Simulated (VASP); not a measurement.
# Li3Pt (Cm) in VASP: single point with PBEsol

Aim: the single point of Li3Pt with PBEsol.

Everything below comes from runs of VASP 6.6.1. Logs are shortened: lines on timing, memory, paths and dates and some standing lists are left out, and cuts for length are marked.

## (1) The cell of the first run

The structure is monoclinic, space group Cm (No. 8). Conventional cell: a = 6.999 Å, b = 4.606 Å, c = 4.103 Å, α = 90.00°, β = 119.09°, γ = 90.00°. Within 3.2 Å of Li (site symmetry m) lie 4 Pt at 2.23 to 2.85 Å and 10 Li at 2.39 to 3.15 Å. Li (site symmetry m) has 10 Li at 2.28 to 3.15 Å and 4 Pt at 2.63 to 2.75 Å within 3.2 Å. Within 3.0 Å of Li (site symmetry m) lie 8 Li at 2.28 to 2.95 Å and 3 Pt at 2.78 to 3.00 Å. Pt (site symmetry m) has 11 Li at 2.23 to 3.00 Å within 3.0 Å.

## (2) Single point, PBEsol (strained and its atoms moved)

Contents of INCAR:

```
  PREC = Accurate
  ENCUT = 520
  EDIFF = 1E-7
  ISMEAR = 0
  SIGMA = 0.1
  LREAL = F
  LASPH = T
  NELM = 80
  ALGO = Fast
  ISIF = 2
  LWAVE = F
  LCHARG = T
  GGA = PS
  LELF = T
  LVHAR = T
  NBANDS = 18
```

Contents of KPOINTS:

```
regular mesh
0
Gamma
  10 10 12
```

Contents of POSCAR:

```
Li3Pt
1.0
   -0.0602383466      3.1965720712      3.1935646650
    3.1965720712     -0.0602383466      3.1935646650
    2.8959216714      2.8959216714      0.2404120532
Li Pt
3 1
Direct
    0.2525592660      0.2525592660      0.2740598147
    0.7415670792      0.7415670792      0.7784195080
    0.4797975483      0.4797975483      0.4819031569
    0.0260761066      0.0260761066     -0.0343824797
```

Potentials or basis: VASP PAW PBE potentials, release 64 (Li_sv, Pt).

Command:

```
> cat potpaw_PBE.64/Li_sv/POTCAR potpaw_PBE.64/Pt/POTCAR > POTCAR
> mpirun -np 1 vasp_std > vasp.out
```

OUTCAR:

```text
PREC = Accurate
   ENCUT = 520
   EDIFF = 1E-7
   ISMEAR = 0
   LREAL = F
   LASPH = T
   NELM = 80
   ISIF = 2
   GGA = PS

 ion  position               nearest neighbor table
   1  0.253  0.253  0.274-   4 2.23   3 2.39   3 2.57   4 2.73   4 2.85   4 2.85
   2  0.742  0.742  0.778-   3 2.28   4 2.63   4 2.67   4 2.67   4 2.75
   3  0.480  0.480  0.482-   2 2.28   1 2.39   1 2.57   4 2.78   4 3.00   4 3.00
   4  0.026  0.026  0.966-   1 2.23   2 2.63   2 2.67   2 2.67   1 2.73   2 2.75   3 2.78   1 2.85
                             1 2.85   3 3.00   3 3.00

  LATTYP: Found a base centered monoclinic cell.
 ALAT       =     6.9991359509
 B/A-ratio  =     0.6580562937
 C/A-ratio  =     0.5861440644
 COS(beta)  =    -0.4861866586

  Lattice vectors:

 A1 = (  -2.9561600180,   0.3006503998,   2.9531526118)
 A2 = (   0.3006503998,  -2.9561600180,   2.9531526118)
 A3 = (   2.8959216714,   2.8959216714,   0.2404120532)

Analysis of symmetry for initial positions (statically):
=====================================================================
 Subroutine PRICEL returns:
 Original cell was already a primitive cell.

 Routine SETGRP: Setting up the symmetry group for a
 base centered monoclinic supercell.

 Subroutine GETGRP returns: Found  2 space group operations
 (whereof  2 operations were pure point group operations)
 out of a pool of  4 trial point group operations.

The static configuration has the point symmetry C_1h.

Analysis of symmetry for dynamics (positions and initial velocities):
=====================================================================
 Subroutine PRICEL returns:
 Original cell was already a primitive cell.

 Routine SETGRP: Setting up the symmetry group for a
 base centered monoclinic supercell.

 Subroutine GETGRP returns: Found  2 space group operations
 (whereof  2 operations were pure point group operations)
 out of a pool of  4 trial point group operations.

The dynamic configuration has the point symmetry C_1h.

 Subroutine INISYM returns: Found  2 space group operations
 (whereof  2 operations are pure point group operations),
 and found     1 'primitive' translations

----------------------------------------------------------------------------------------

                                     Primitive cell

  volume of cell :      57.7843

  direct lattice vectors                    reciprocal lattice vectors
    -0.060238347  3.196572071  3.193564665    -0.160299431  0.146749452  0.163218436
     3.196572071 -0.060238347  3.193564665     0.146749452 -0.160299431  0.163218436
     2.895921671  2.895921671  0.240412053     0.179994036  0.179994036 -0.176768415

  length of vectors
     4.518911034  4.518911034  4.102501994     0.271793243  0.271793243  0.309907693

  position of ions in fractional coordinates (direct lattice)
     0.252559266  0.252559266  0.274059815
     0.741567079  0.741567079  0.778419508
     0.479797548  0.479797548  0.481903157
     0.026076107  0.026076107  0.965617520

  ion indices of the primitive-cell ions
   primitive index   ion index
                 1           1
                 2           2
                 3           3
                 4           4

----------------------------------------------------------------------------------------

 KPOINTS: regular mesh

Automatic generation of k-mesh.
 Grid dimensions read from file:
 generate k-points for:   10   10   12

 Generating k-lattice:

  Cartesian coordinates                     Fractional coordinates (reciprocal lattice)
    -0.016029943  0.014674945  0.016321844     0.100000000  0.000000000 -0.000000000
     0.014674945 -0.016029943  0.016321844     0.000000000  0.100000000 -0.000000000
     0.014999503  0.014999503 -0.014730701     0.000000000  0.000000000  0.083333333

  Length of vectors
     0.027179324  0.027179324  0.025825641

  Shift w.r.t. Gamma in fractional coordinates (k-lattice)
     0.000000000  0.000000000  0.000000000

 Subroutine IBZKPT returns following result:
 ===========================================

 Found    337 irreducible k-points:

 Following reciprocal coordinates:
            Coordinates               Weight
  0.000000  0.000000  0.000000      1.000000
  0.100000  0.000000 -0.000000      4.000000
  0.200000  0.000000 -0.000000      4.000000
  0.300000  0.000000 -0.000000      4.000000
  0.400000  0.000000  0.000000      4.000000
  0.500000  0.000000 -0.000000      2.000000
[... 16 lines left out ...]
  0.300000  0.300000  0.000000      2.000000
  0.400000  0.300000  0.000000      4.000000
 [... further k-points ...]
   k-points           NKPTS =    337   k-points in BZ     NKDIM =    337   number of bands    NBANDS=     18
   number of dos      NEDOS =    301   number of ions     NIONS =      4
   total plane-waves  NPLWV =  41472
   dimension x,y,z NGX =    36 NGY =   36 NGZ =   32
   dimension x,y,z NGXF=    72 NGYF=   72 NGZF=   64
   ions per type =               3   1
   NGX,Y,Z   is equivalent  to a cutoff of  13.24, 13.24, 12.97 a.u.
   NGXF,Y,Z  is equivalent  to a cutoff of  26.49, 26.49, 25.93 a.u.
 SYSTEM =  unknown system
   PREC   = accura    normal or accurate (medium, high low for compatibility)
   ISTART =      0    job   : 0-new  1-cont  2-samecut
   ICHARG =      2    charge: 1-file 2-atom 10-const
   ISPIN  =      1    spin polarized calculation?
   LNONCOLLINEAR =      F non collinear calculations
   LSORBIT =      F    spin-orbit coupling
   LASPH  =      T    aspherical Exc in radial PAW
   ENCUT  =  520.0 eV  38.22 Ry    6.18 a.u.   8.40  8.40  7.63*2*pi/ulx,y,z
   NELM   =     80;   NELMIN=  2; NELMDL= -5     # of ELM steps
   EDIFF  = 0.1E-06   stopping-criterion for ELM
   LREAL  =      F    real-space projection
   EDIFFG = 0.1E-05   stopping-criterion for IOM
   NSW    =      0    number of steps for IOM
   IBRION =     -1    ionic relax: 0-MD 1-quasi-New 2-CG
   NFREE  =      0    steps in history (QN), initial steepest desc. (CG)
   ISIF   =      2    stress and relaxation
   ISYM   =      2    0-nonsym 1-usesym 2-fastsym
   POTIM  = 0.5000    time-step for ionic-motion
   TEBEG  =    0.0;   TEEND  =   0.0 temperature during run
   PSTRESS=    0.0 pullay stress
   NELECT =      19.0000    total number of electrons
   NUPDOWN=      -1.0000    fix difference up-down
   EMIN   =  10.00;   EMAX   =-10.00  energy-range for DOS
   EFERMI =   0.00;   METHOD = LEGACY
   ISMEAR =     0;   SIGMA  =   0.10  broadening in eV -4-tet -1-fermi 0-gaus
   EFERMI_NEDOS =   21; number of points for ismear=-14 and -15
   IALGO  =     68    algorithm
   IMIX   =      4    mixing-type and parameters
     AMIX     =   0.40;   BMIX     =  1.00
     AMIX_MAG =   1.60;   BMIX_MAG =  1.00
  volume/ion in A,a.u.               =      14.45        97.49
  Fermi-wavevector in a.u.,A,eV,Ry     =   1.129942  2.135280 17.371484  1.276768
  Thomas-Fermi vector in A             =   2.266637
   LORBIT       =      0    0 simple, 1 ext, 2 COOP (PROOUT), +10 PAW based schemes
   GGA     = PS    functional components
   LHFCALC =     F    Hartree Fock is set to
   AEXX    =    0.0000 exact exchange contribution
   IVDW    =     0    specifies the selected vdW correction
   LEPSILON=     F    determine dielectric tensor
   LRPA    =     F    only Hartree local field effects (RPA)
 non-spin polarized calculation
 RMM-DIIS sequential band-by-band and
 Gauss-broadening in eV      SIGMA  =   0.10
  energy-cutoff  :      520.00
  volume of cell :       57.78
 maximum number of plane-waves:      1579
 NGX is ok and might be reduce to    36
   NGX = 17   NGY = 17   NGZ = 15

 number of electron      19.0000002 magnetization

 Free energy of the ion-electron system (eV)
  ---------------------------------------------------
  ext. energy  EPLUGINS =         0.00000000
  ---------------------------------------------------
  free energy    TOTEN  =       -13.82334251 eV

  energy without entropy =      -13.81601916  energy(sigma->0) =      -13.81968084

 E-fermi :   3.5497     XC(G=0):  -9.4529

 val. band max:        3.5491566499   @ k =   0.5000   0.5000   0.1667
 cond. band min:       3.5497619716   @ k =  -0.3000   0.3000   0.4167
 fundamental gap:      0.0006053216
 Fermi energy:         3.5496698772

 k-point     1 :       0.0000    0.0000    0.0000
  band No.  band energies     occupation
      1     -41.9048      2.00000
      2     -41.2085      2.00000
      3     -41.0472      2.00000
      4      -1.7852      2.00000
      5       0.8071      2.00000
      6       0.8694      2.00000
[... 10 lines left out ...]
     17      11.8161      0.00000
     18      11.9304      0.00000

 k-point     2 :       0.1000    0.0000   -0.0000
  band No.  band energies     occupation
      1     -41.9045      2.00000
      2     -41.2085      2.00000
      3     -41.0472      2.00000
      4      -1.6990      2.00000
      5       0.8173      2.00000
      6       0.8918      2.00000
[... 10 lines left out ...]
     17      11.8732      0.00000
     18      12.4109      0.00000

 k-point     3 :       0.2000    0.0000   -0.0000
  band No.  band energies     occupation
      1     -41.9041      2.00000
      2     -41.2086      2.00000
      3     -41.0473      2.00000
      4      -1.4523      2.00000
      5       0.8469      2.00000
      6       0.9356      2.00000
[... 10 lines left out ...]
     17      12.1969      0.00000
     18      13.5107      0.00000

 k-point     4 :       0.3000    0.0000   -0.0000
  band No.  band energies     occupation
      1     -41.9034      2.00000
      2     -41.2088      2.00000
      3     -41.0475      2.00000
      4      -1.0933      2.00000
      5       0.8742      2.00000
      6       0.9997      2.00000
[... 375 lines left out ...]
      4      -0.9573      2.00000
      5       0.8395      2.00000
      6       1.0072      2.00000
[... 10 lines left out ...]
     17      13.7009      0.00000
     18      15.3410      0.00000

 k-point    23 :       0.3000    0.3000    0.0000
  band No.  band energies     occupation
      1     -41.9026      2.00000
      2     -41.2093      2.00000
      3     -41.0477      2.00000
      4      -0.7369      2.00000
      5       0.9604      2.00000
      6       1.1046      2.00000
[... 10 lines left out ...]
     17      15.3275      0.00000
     18      15.5296      0.00000

 k-point    24 :       0.4000    0.3000    0.0000
  band No.  band energies     occupation
      1     -41.9022      2.00000
      2     -41.2095      2.00000
      3     -41.0478      2.00000
      4      -0.4265      2.00000
      5       0.9849      2.00000
      6       1.0752      2.00000
[... 10 lines left out ...]
     17      15.3260      0.00000
     18      15.9695      0.00000

 [... further k-points ...]

------------------------ aborting loop because EDIFF is reached ----------------------------------------

  FORCE on cell =-STRESS in cart. coord.  units (eV):
  Direction    XX          YY          ZZ          XY          YZ          ZX
  --------------------------------------------------------------------------------------
  -------------------------------------------------------------------------------------
  Total       -0.4942916     -0.4942916     -0.0667666      2.1252503     -1.4887932     -1.4887929
  in kB      -13.7051492    -13.7051492     -1.8512281     58.9264921    -41.2795420    -41.2795339
  external PRESSURE =      -9.7538422 kB  Pullay stress =       0.0000000 kB

 VOLUME and BASIS-vectors are now :
 -----------------------------------------------------------------------------
  energy-cutoff  :      520.00
  volume of cell :       57.78
      direct lattice vectors                 reciprocal lattice vectors
    -0.060238347  3.196572071  3.193564665    -0.160299431  0.146749452  0.163218436
     3.196572071 -0.060238347  3.193564665     0.146749452 -0.160299431  0.163218436
     2.895921671  2.895921671  0.240412053     0.179994036  0.179994036 -0.176768415

 POSITION                                       TOTAL-FORCE (eV/Angst)
 -----------------------------------------------------------------------------------
      1.58577      1.58577      1.67902        -0.780773     -0.780773      0.261353
      4.58004      4.58004      4.92363        -0.359888     -0.359888      0.521606
      2.90036      2.90036      3.18038         0.427978      0.427978      0.053730
      2.87814      2.87814      0.39870         0.712682      0.712682     -0.836688
 -----------------------------------------------------------------------------------
    total drift:                               -0.000080     -0.000080      0.000009

  FREE ENERGIE OF THE ION-ELECTRON SYSTEM (eV)
  ---------------------------------------------------
  free  energy   TOTEN  =       -13.8233425117 eV

  energy  without entropy=      -13.8160191583  energy(sigma->0) =      -13.81968084
```

Wall time 5.3 min (1 thread of Intel Xeon Platinum 8559C (Emerald Rapids), shared host); peak memory 0.44 GiB.

Results:

- Free energy: -13.8233 eV
- Largest force: 1.310 eV/Å
- Band gap on the k mesh: zero (an odd number of electrons rules out a gap without spin polarisation)

Forces on the atoms (eV/Å):
```
Li  -0.781 -0.781  0.261
Li  -0.360 -0.360  0.522
Li   0.428  0.428  0.054
Pt   0.713  0.713 -0.837
```

Levels at points of the mesh, in eV from the Fermi level:
```tsv
k point	band 7	band 8	band 9	band 10	band 11	band 12
(0.00, 0.00, 0.00)	-2.52	-2.02	-1.95	4.21	4.48	5.66
(0.50, 0.00, 0.00)	-1.94	-1.83	-1.66	-1.57	3.79	4.47
(0.50, 0.50, 0.00)	-1.78	-1.66	-1.53	-0.67	-0.02	1.55
(0.00, 0.00, 0.50)	-1.79	-1.73	-1.61	-1.02	2.93	3.18
(0.50, 0.00, 0.50)	-1.83	-1.66	-1.43	-0.66	0.27	1.31
(0.50, 0.50, 0.50)	-1.89	-1.86	-1.57	-1.43	3.77	4.44
```

Caveat: the cell differs from its parent crystal (strained and its atoms moved); the cutoff is under 1.25 times the usual one of these potentials, so pressure, stress and relaxed cells hold a basis-set (Pulay) error; the PAW data sets were made with another functional, which shifts forces and pressure a little; spin-orbit coupling is left out, which moves the levels of the heavy elements.
